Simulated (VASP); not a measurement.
# NF3 on the (0 0 1) face of WS2

Does NF3 stick to the (0 0 1) face of WS2, and does it stay whole? The molecule starts over a top site, tilted. The start is a cell from a database of measured crystal structures.

Program: VASP 6.6.1. Level of theory: RPBE with D3(BJ), no spin polarisation; plane waves and PAW (S, W), in the first sound run; inputs show where later runs differ. Results are calculated unless marked as measured.

## (1) Set-up

The cell holds 12 atoms: 8 S and 4 W. Its edges and angles: a = 6.316 Å, b = 6.316 Å, c = 22.827 Å, α = 90.0°, β = 90.0°, γ = 120.0°. It derives from WS2. the (0 0 1) slab of WS2, cut from the database cell. Vacuum lies along c.

## (2) Surface relaxation

The free atoms relax, while those held by selective dynamics keep their cut positions.

Contents of INCAR:

```
SYSTEM = WS2
PREC = Normal
ENCUT = 400
EDIFF = 1E-05
NELM = 120
ISMEAR = 0
SIGMA = 0.05
LREAL = Auto
ALGO = Fast
GGA = RP
IVDW = 12
LORBIT = 11
LWAVE = .FALSE.
LCHARG = .FALSE.
NCORE = 4
IBRION = 2
NSW = 40
ISIF = 2
EDIFFG = -0.03
POTIM = 0.4
IDIPOL = 3
LDIPOL = .TRUE.
DIPOL = 0.5 0.5 0.417
```

Contents of POSCAR:

```
WS2
1.0
    6.3160015371      0.0000000000      0.0000000000
   -3.1580007687      5.4698177815      0.0000000000
    0.0000000000      0.0000000000     22.8267553070
S W
8 4
Selective dynamics
Direct
    0.6666666700      0.3333333300      0.3478374300  F F F
    0.6666666700      0.8333333300      0.3478374300  F F F
    0.1666666700      0.3333333300      0.3478374300  F F F
    0.1666666700      0.8333333300      0.3478374300  F F F
    0.6666666700      0.3333333300      0.4849727900  T T T
    0.6666666700      0.8333333300      0.4849727900  T T T
    0.1666666700      0.3333333300      0.4849727900  T T T
    0.1666666700      0.8333333300      0.4849727900  T T T
    0.3333333300      0.1666666700      0.4172286300  T T T
    0.3333333300      0.6666666700      0.4172286300  T T T
    0.8333333300      0.1666666700      0.4172286300  T T T
    0.8333333300      0.6666666700      0.4172286300  T T T
```

Contents of KPOINTS:

```
Automatic mesh
0
Gamma
3 3 1
0 0 0
```

Potentials, in the order of the species: S and W (PBE family, release 64).

Launch:

```console
$ mpirun -np 4 vasp_std
```

Log:

```text
[banner, memory and clock lines left out]
running    4 mpi-ranks, on    1 nodes
 distrk:  each k-point on    4 cores,    1 groups
 distr:  one band on    4 cores,    1 groups

 POSCAR found type information on POSCAR S W
 POSCAR found :  2 types and      12 ions
|                                                                             |
|               ----> ADVICE to this user running VASP <----                  |
|                                                                             |
|     You enforced a specific xc type in the INCAR file but a different       |
|     [... a line on the potential file left out ...]
|     I HOPE YOU KNOW WHAT YOU ARE DOING!                                     |
|                                                                             |

 LDA part: xc-table for (Slater+PW92), standard interpolation
 POSCAR, INCAR and KPOINTS ok, starting setup
 FFT: planning ... GRIDC
 FFT: planning ... GRID_SOFT
 FFT: planning ... GRID
 WAVECAR not read
 entering main loop
       N       E                     dE             d eps       ncg     rms          rms(c)
DAV:   1     0.557867555586E+03    0.55787E+03   -0.21764E+04   258   0.102E+03
DAV:   2    -0.671182181437E+00   -0.55854E+03   -0.54374E+03   388   0.228E+02
DAV:   3    -0.925691282121E+02   -0.91898E+02   -0.91598E+02   297   0.105E+02
DAV:   4    -0.954779389176E+02   -0.29088E+01   -0.28964E+01   353   0.224E+01
DAV:   5    -0.955808371712E+02   -0.10290E+00   -0.10273E+00   372   0.353E+00    0.562E+01
RMM:   6    -0.903710458031E+02    0.52098E+01   -0.23678E+01   284   0.155E+01    0.227E+01
RMM:   7    -0.899285077131E+02    0.44254E+00   -0.47862E+00   269   0.864E+00    0.112E+01
RMM:   8    -0.900061222515E+02   -0.77615E-01   -0.17652E+00   274   0.478E+00    0.192E+00
RMM:   9    -0.899604228786E+02    0.45699E-01   -0.37047E-01   279   0.283E+00    0.150E+00
RMM:  10    -0.899517396164E+02    0.86833E-02   -0.13524E-01   289   0.136E+00    0.155E+00
RMM:  11    -0.899497303029E+02    0.20093E-02   -0.38010E-02   292   0.654E-01    0.406E-01
RMM:  12    -0.899485136532E+02    0.12166E-02   -0.75583E-03   310   0.298E-01    0.247E-01
RMM:  13    -0.899480495525E+02    0.46410E-03   -0.17243E-03   329   0.135E-01    0.119E-01
RMM:  14    -0.899481773582E+02   -0.12781E-03   -0.38047E-04   281   0.779E-02    0.277E-02
RMM:  15    -0.899486029792E+02   -0.42562E-03   -0.24590E-04   275   0.529E-02    0.386E-02
RMM:  16    -0.899492499761E+02   -0.64700E-03   -0.28068E-04   237   0.464E-02    0.321E-02
RMM:  17    -0.899494316206E+02   -0.18164E-03   -0.55136E-05   198   0.224E-02    0.190E-02
RMM:  18    -0.899496124946E+02   -0.18087E-03   -0.23692E-05   158   0.184E-02    0.491E-03
RMM:  19    -0.899496988270E+02   -0.86332E-04   -0.91359E-06   151   0.122E-02    0.842E-03
RMM:  20    -0.899497473098E+02   -0.48483E-04   -0.43962E-06   148   0.774E-03    0.450E-03
RMM:  21    -0.899497608774E+02   -0.13568E-04   -0.15469E-06   112   0.491E-03    0.413E-03
RMM:  22    -0.899497733249E+02   -0.12447E-04   -0.16817E-06   124   0.477E-03    0.960E-04
RMM:  23    -0.899497739563E+02   -0.63140E-06   -0.40742E-07    64   0.330E-03
   1 F= -.11337412E+03 E0= -.11337412E+03  d E =-.113374E+03
 curvature:   0.00 expect dE= 0.000E+00 dE for cont linesearch  0.000E+00
 trial: gam= 0.00000 g(F)=  0.686E-01 g(S)=  0.000E+00 ort = 0.000E+00 (trialstep = 0.100E+01)
 search vector abs. value=  0.686E-01
 bond charge predicted
       N       E                     dE             d eps       ncg     rms          rms(c)
DAV:   1    -0.899581811403E+02   -0.84078E-02   -0.67573E+00   270   0.981E+00    0.125E+00
RMM:   2    -0.899638260657E+02   -0.56449E-02   -0.83655E-02   260   0.134E+00    0.299E-01
RMM:   3    -0.899638997092E+02   -0.73643E-04   -0.20369E-02   289   0.506E-01    0.179E-01
RMM:   4    -0.899636645566E+02    0.23515E-03   -0.60867E-03   287   0.239E-01    0.883E-02
RMM:   5    -0.899635362682E+02    0.12829E-03   -0.78877E-04   285   0.113E-01    0.668E-02
RMM:   6    -0.899635366232E+02   -0.35503E-06   -0.50651E-04   276   0.650E-02    0.274E-02
RMM:   7    -0.899635405833E+02   -0.39600E-05   -0.68255E-05   216   0.331E-02
   2 F= -.11340326E+03 E0= -.11340326E+03  d E =-.291387E-01
[...]
3 F= -.11340388E+03 E0= -.11340388E+03  d E =-.297646E-01
[...]
4 F= -.11342593E+03 E0= -.11342593E+03  d E =-.220502E-01
 trial-energy change:   -0.022050  1 .order   -0.022710   -0.030015   -0.015404
 step:   2.0049(harm=  2.0049)  dis= 0.00000  next Energy=  -113.434714 (dE=-0.308E-01)
 bond charge predicted
       N       E                     dE             d eps       ncg     rms          rms(c)
DAV:   1    -0.898539095596E+02    0.69347E-01   -0.23840E+00   270   0.585E+00    0.874E-01
RMM:   2    -0.898606077489E+02   -0.66982E-02   -0.90009E-02   258   0.159E+00    0.771E-01
RMM:   3    -0.898632732088E+02   -0.26655E-02   -0.26950E-02   315   0.688E-01    0.549E-01
RMM:   4    -0.898627214985E+02    0.55171E-03   -0.37179E-03   282   0.250E-01    0.485E-01
RMM:   5    -0.898630126803E+02   -0.29118E-03   -0.30493E-03   276   0.154E-01    0.349E-01
RMM:   6    -0.898628201590E+02    0.19252E-03   -0.34180E-04   264   0.876E-02    0.264E-01
RMM:   7    -0.898627303647E+02    0.89794E-04   -0.56803E-04   272   0.696E-02    0.155E-01
RMM:   8    -0.898627069018E+02    0.23463E-04   -0.13603E-04   256   0.471E-02    0.883E-02
RMM:   9    -0.898626998526E+02    0.70492E-05   -0.32481E-04   289   0.475E-02    0.414E-02
RMM:  10    -0.898627007505E+02   -0.89796E-06   -0.25624E-05   163   0.222E-02
   5 F= -.11343356E+03 E0= -.11343356E+03  d E =-.296769E-01
 curvature:  -1.44 expect dE=-0.595E-05 dE for cont linesearch -0.364E-05
 trial: gam= 0.00000 g(F)=  0.414E-05 g(S)=  0.000E+00 ort =-0.334E-03 (trialstep = 0.118E+01)
 search vector abs. value=  0.414E-05
 reached required accuracy - stopping structural energy minimisation
```

The job ended after 24 s (4 MPI ranks of Intel Xeon 6975P-C (Granite Rapids), shared host; peak memory 0.78 GiB; 75 s of CPU time).

The logs omit lines about the potential files and the build; timing stands in the text.

Parts of OUTCAR (step 2):

```text
ion  position               nearest neighbor table
   1  0.667  0.333  0.348-  11 2.42   9 2.42  12 2.42
   2  0.667  0.833  0.348-  12 2.42  10 2.42  11 2.42
   3  0.167  0.333  0.348-   9 2.42  11 2.42  10 2.42
   4  0.167  0.833  0.348-  10 2.42  12 2.42   9 2.42
   5  0.667  0.333  0.485-  11 2.39   9 2.39  12 2.39
   6  0.667  0.833  0.485-  12 2.39  10 2.39  11 2.39
   7  0.167  0.333  0.485-   9 2.39  11 2.39  10 2.39
   8  0.167  0.833  0.485-  10 2.39  12 2.39   9 2.39
   9  0.333  0.167  0.417-   7 2.39   5 2.39   8 2.39   3 2.42   1 2.42   4 2.42  12 3.16  12 3.16
                            11 3.16  11 3.16  10 3.16  10 3.16
  10  0.333  0.667  0.417-   8 2.39   6 2.39   7 2.39   4 2.42   2 2.42   3 2.42  11 3.16  11 3.16
                            12 3.16  12 3.16   9 3.16   9 3.16
  11  0.833  0.167  0.417-   5 2.39   7 2.39   6 2.39   1 2.42   3 2.42   2 2.42  10 3.16  10 3.16
                             9 3.16   9 3.16  12 3.16  12 3.16
  12  0.833  0.667  0.417-   6 2.39   8 2.39   5 2.39   2 2.42   4 2.42   1 2.42   9 3.16   9 3.16
                            10 3.16  10 3.16  11 3.16  11 3.16

  LATTYP: Found a hexagonal cell.
 ALAT       =     6.3160015371
 C/A-ratio  =     3.6141149069

 Subroutine GETGRP returns: Found  6 space group operations
 (whereof  6 operations were pure point group operations)

The static configuration has the point symmetry C_3v.

 Found      3 irreducible k-points:

   k-points           NKPTS =      3   k-points in BZ     NKDIM =      3   number of bands    NBANDS=     43

   dimension x,y,z NGX =    32 NGY =   32 NGZ =  112
   dimension x,y,z NGXF=    64 NGYF=   64 NGZF=  224

   ENCUT  =  400.0 eV  29.40 Ry    5.42 a.u.  10.30 10.30 37.22*2*pi/ulx,y,z

   NELECT =      72.0000    total number of electrons

 k-points in reciprocal lattice and weights: Automatic mesh
   0.00000000  0.00000000  0.00000000       0.111
   0.33333333 -0.00000000  0.00000000       0.667
   0.33333333  0.33333333  0.00000000       0.222

 Edisp (eV)  -23.50268

 dipolmoment           0.000000      0.000000     -0.000168 electrons x Angstroem

 average (electrostatic) potential at core
       1 -94.1104       2 -94.1104       3 -94.1104       4 -94.1104       5 -94.1085
       6 -94.1085       7 -94.1085       8 -94.1085       9 -48.2969      10 -48.2969
      11 -48.2969      12 -48.2969

 E-fermi :  -2.2832

 k-point     1 :       0.0000    0.0000    0.0000
  band No.  band energies     occupation
    ...
     32      -3.8274      2.00000
     33      -3.4754      2.00000
     34      -3.4754      2.00000
     35      -3.4754      2.00000
     36      -2.5449      2.00000
     37       0.3747      0.00000
     38       0.3803      0.00000
     39       0.3874      0.00000
     40       0.4358      0.00000
     41       0.4360      0.00000
    ...

 k-point     2 :       0.3333   -0.0000    0.0000
  band No.  band energies     occupation
    ...
     32      -3.9218      2.00000
     33      -3.7614      2.00000
     34      -3.1672      2.00000
     35      -3.1672      2.00000
     36      -2.8847      2.00000
     37      -0.0506      0.00000
     38       0.1009      0.00000
     39       0.1009      0.00000
     40       0.1055      0.00000
     41       0.1640      0.00000
    ...

 k-point     3 :       0.3333    0.3333    0.0000
  band No.  band energies     occupation
    ...
     32      -3.8770      2.00000
     33      -3.4212      2.00000
     34      -3.4212      2.00000
     35      -3.4212      2.00000
     36      -2.5370      2.00000
     37      -0.6970      0.00000
     38      -0.4105      0.00000
     39      -0.4104      0.00000
     40      -0.4104      0.00000
     41       0.3584      0.00000
    ...

 Edisp (eV)  -23.57086

  Total     -18.37186   -18.37186    -0.08970     0.00000     0.00000     0.00000
  in kB     -37.32540   -37.32540    -0.18224     0.00000     0.00000     0.00000
  external pressure =      -24.94 kB  Pullay stress =        0.00 kB

  energy-cutoff  :      400.00
  volume of cell :      788.60
      direct lattice vectors                 reciprocal lattice vectors
     6.316001537  0.000000000  0.000000000     0.158328017  0.091410723  0.000000000
    -3.158000769  5.469817781  0.000000000     0.000000000  0.182821447  0.000000000
     0.000000000  0.000000000 22.826755307     0.000000000  0.000000000  0.043808241

 POSITION                                       TOTAL-FORCE (eV/Angst)
 -----------------------------------------------------------------------------------
      3.15800      1.82327      7.94000         0.000000     -0.000000     -0.006962
      1.57900      4.55818      7.94000        -0.000000     -0.000000     -0.006962
      0.00000      1.82327      7.94000         0.000000     -0.000000     -0.006962
     -1.57900      4.55818      7.94000         0.000000     -0.000000     -0.006962
      3.15800      1.82327     11.02910        -0.000000      0.000000      0.002349
      1.57900      4.55818     11.02910        -0.000000      0.000000      0.002349
      0.00000      1.82327     11.02910        -0.000000      0.000000      0.002349
     -1.57900      4.55818     11.02910         0.000000      0.000000      0.002349
      1.57900      0.91164      9.48448        -0.000000     -0.000000      0.004613
     -0.00000      3.64655      9.48448        -0.000000     -0.000000      0.004613
      4.73700      0.91164      9.48448        -0.000000     -0.000000      0.004613
      3.15800      3.64655      9.48448        -0.000000     -0.000000      0.004613
 -----------------------------------------------------------------------------------
    total drift:                               -0.000128      0.000074      0.108458

  FREE ENERGIE OF THE ION-ELECTRON SYSTEM (eV)
  ---------------------------------------------------
  free  energy   TOTEN  =      -113.4335613610 eV

  energy  without entropy=     -113.4335613610  energy(sigma->0) =     -113.43356136

 reached required accuracy - stopping structural energy minimisation

 vacuum level on the upper side and lower side of the slab         2.932         2.927

 total charge
# of ion       s       p       d       tot
------------------------------------------
    1        1.362   2.386   0.000   3.747
    2        1.362   2.386   0.000   3.747
    3        1.362   2.386   0.000   3.747
    4        1.362   2.386   0.000   3.747
    5        1.362   2.385   0.000   3.747
    6        1.362   2.385   0.000   3.747
    7        1.362   2.385   0.000   3.747
    8        1.362   2.385   0.000   3.747
    9        0.582   0.744   4.283   5.609
   10        0.582   0.744   4.283   5.609
   11        0.582   0.744   4.283   5.609
   12        0.582   0.744   4.283   5.609
--------------------------------------------------
tot         13.223  22.060  17.131  52.414
```

This run has no spin polarisation, although W can carry a moment. The gap is read on the k-mesh alone, so it is an upper bound where the band edges lie off the mesh. LASPH is off, so gradient terms of the non-spherical density inside the spheres are left out; for open d or f shells this can shift gaps and moments. The PAW data sets were made with PBE, which is usual practice but a small mismatch for other functionals. The data set W keeps the semicore shell frozen, which is cheaper and a little less accurate. The run keeps the 6 symmetry operations of its start, so it cannot find a distortion of lower symmetry.

The steps of the relaxation:

```csv
step,energy less that of the first step (eV),largest force (eV/Å)
1,0.0000,0.6582
2,-0.0291,0.4829
3,-0.0298,0.4397
4,-0.0518,0.2283
5,-0.0594,0.0046
```

The atoms that moved most (Å):

```csv
atom,dx,dy,dz,length
S5,0.000,0.000,-0.041,0.041
S6,0.000,0.000,-0.041,0.041
S7,0.000,0.000,-0.041,0.041
S8,0.000,0.000,-0.041,0.041
W9,0.000,0.000,-0.039,0.039
W10,0.000,0.000,-0.039,0.039
W11,0.000,0.000,-0.039,0.039
W12,0.000,0.000,-0.039,0.039
```

The relaxed structure:

```xyz
12
Lattice="6.3160 0.0000 0.0000 -3.1580 5.4698 0.0000 0.0000 0.0000 22.8268" Properties=species:S:1:pos:R:3
S     3.1580    1.8233    7.9400
S     1.5790    4.5582    7.9400
S     0.0000    1.8233    7.9400
S    -1.5790    4.5582    7.9400
S     3.1580    1.8233   11.0291
S     1.5790    4.5582   11.0291
S     0.0000    1.8233   11.0291
S    -1.5790    4.5582   11.0291
W     1.5790    0.9116    9.4845
W     0.0000    3.6465    9.4845
W     4.7370    0.9116    9.4845
W     3.1580    3.6465    9.4845
```

A gap read on the k-mesh alone can miss the band edges.

This step gave:

```yaml
electronic_cycles: 54
electrons: 72
free_energy_toten: -113.4336 eV
fermi_energy: -2.283 eV
metallic: no
dipole_moment: 0, 0, -1.68e-4 e·Å
gap_on_the_k_mesh: 1.840 eV
least_direct_gap_on_the_k_mesh: 1.840 eV
```

The run ended after 5 ionic steps, 0.059 eV below its first step, once the forces on the free atoms met EDIFFG = -0.03.

(Continued in part 2 of 5.)

[Lines on the potential files, build, host, timing and source positions are cut from VASP's logs without a mark.]

[Logs are printed without paths, hosts, clocks, repeated set-up lines and the standing remarks that a program may print on its own settings, such as how far it seeks lower states.]

[Hosts, paths, dates, database ids (printed as entryN), source tags and the programs' standing remarks are cut or masked in the printed files.]

[Runs that stopped without an error message from VASP are left out.]

[In band tables of VASP the shares of atoms and orbitals are scaled to a sum of 1 inside the atoms' spheres.]
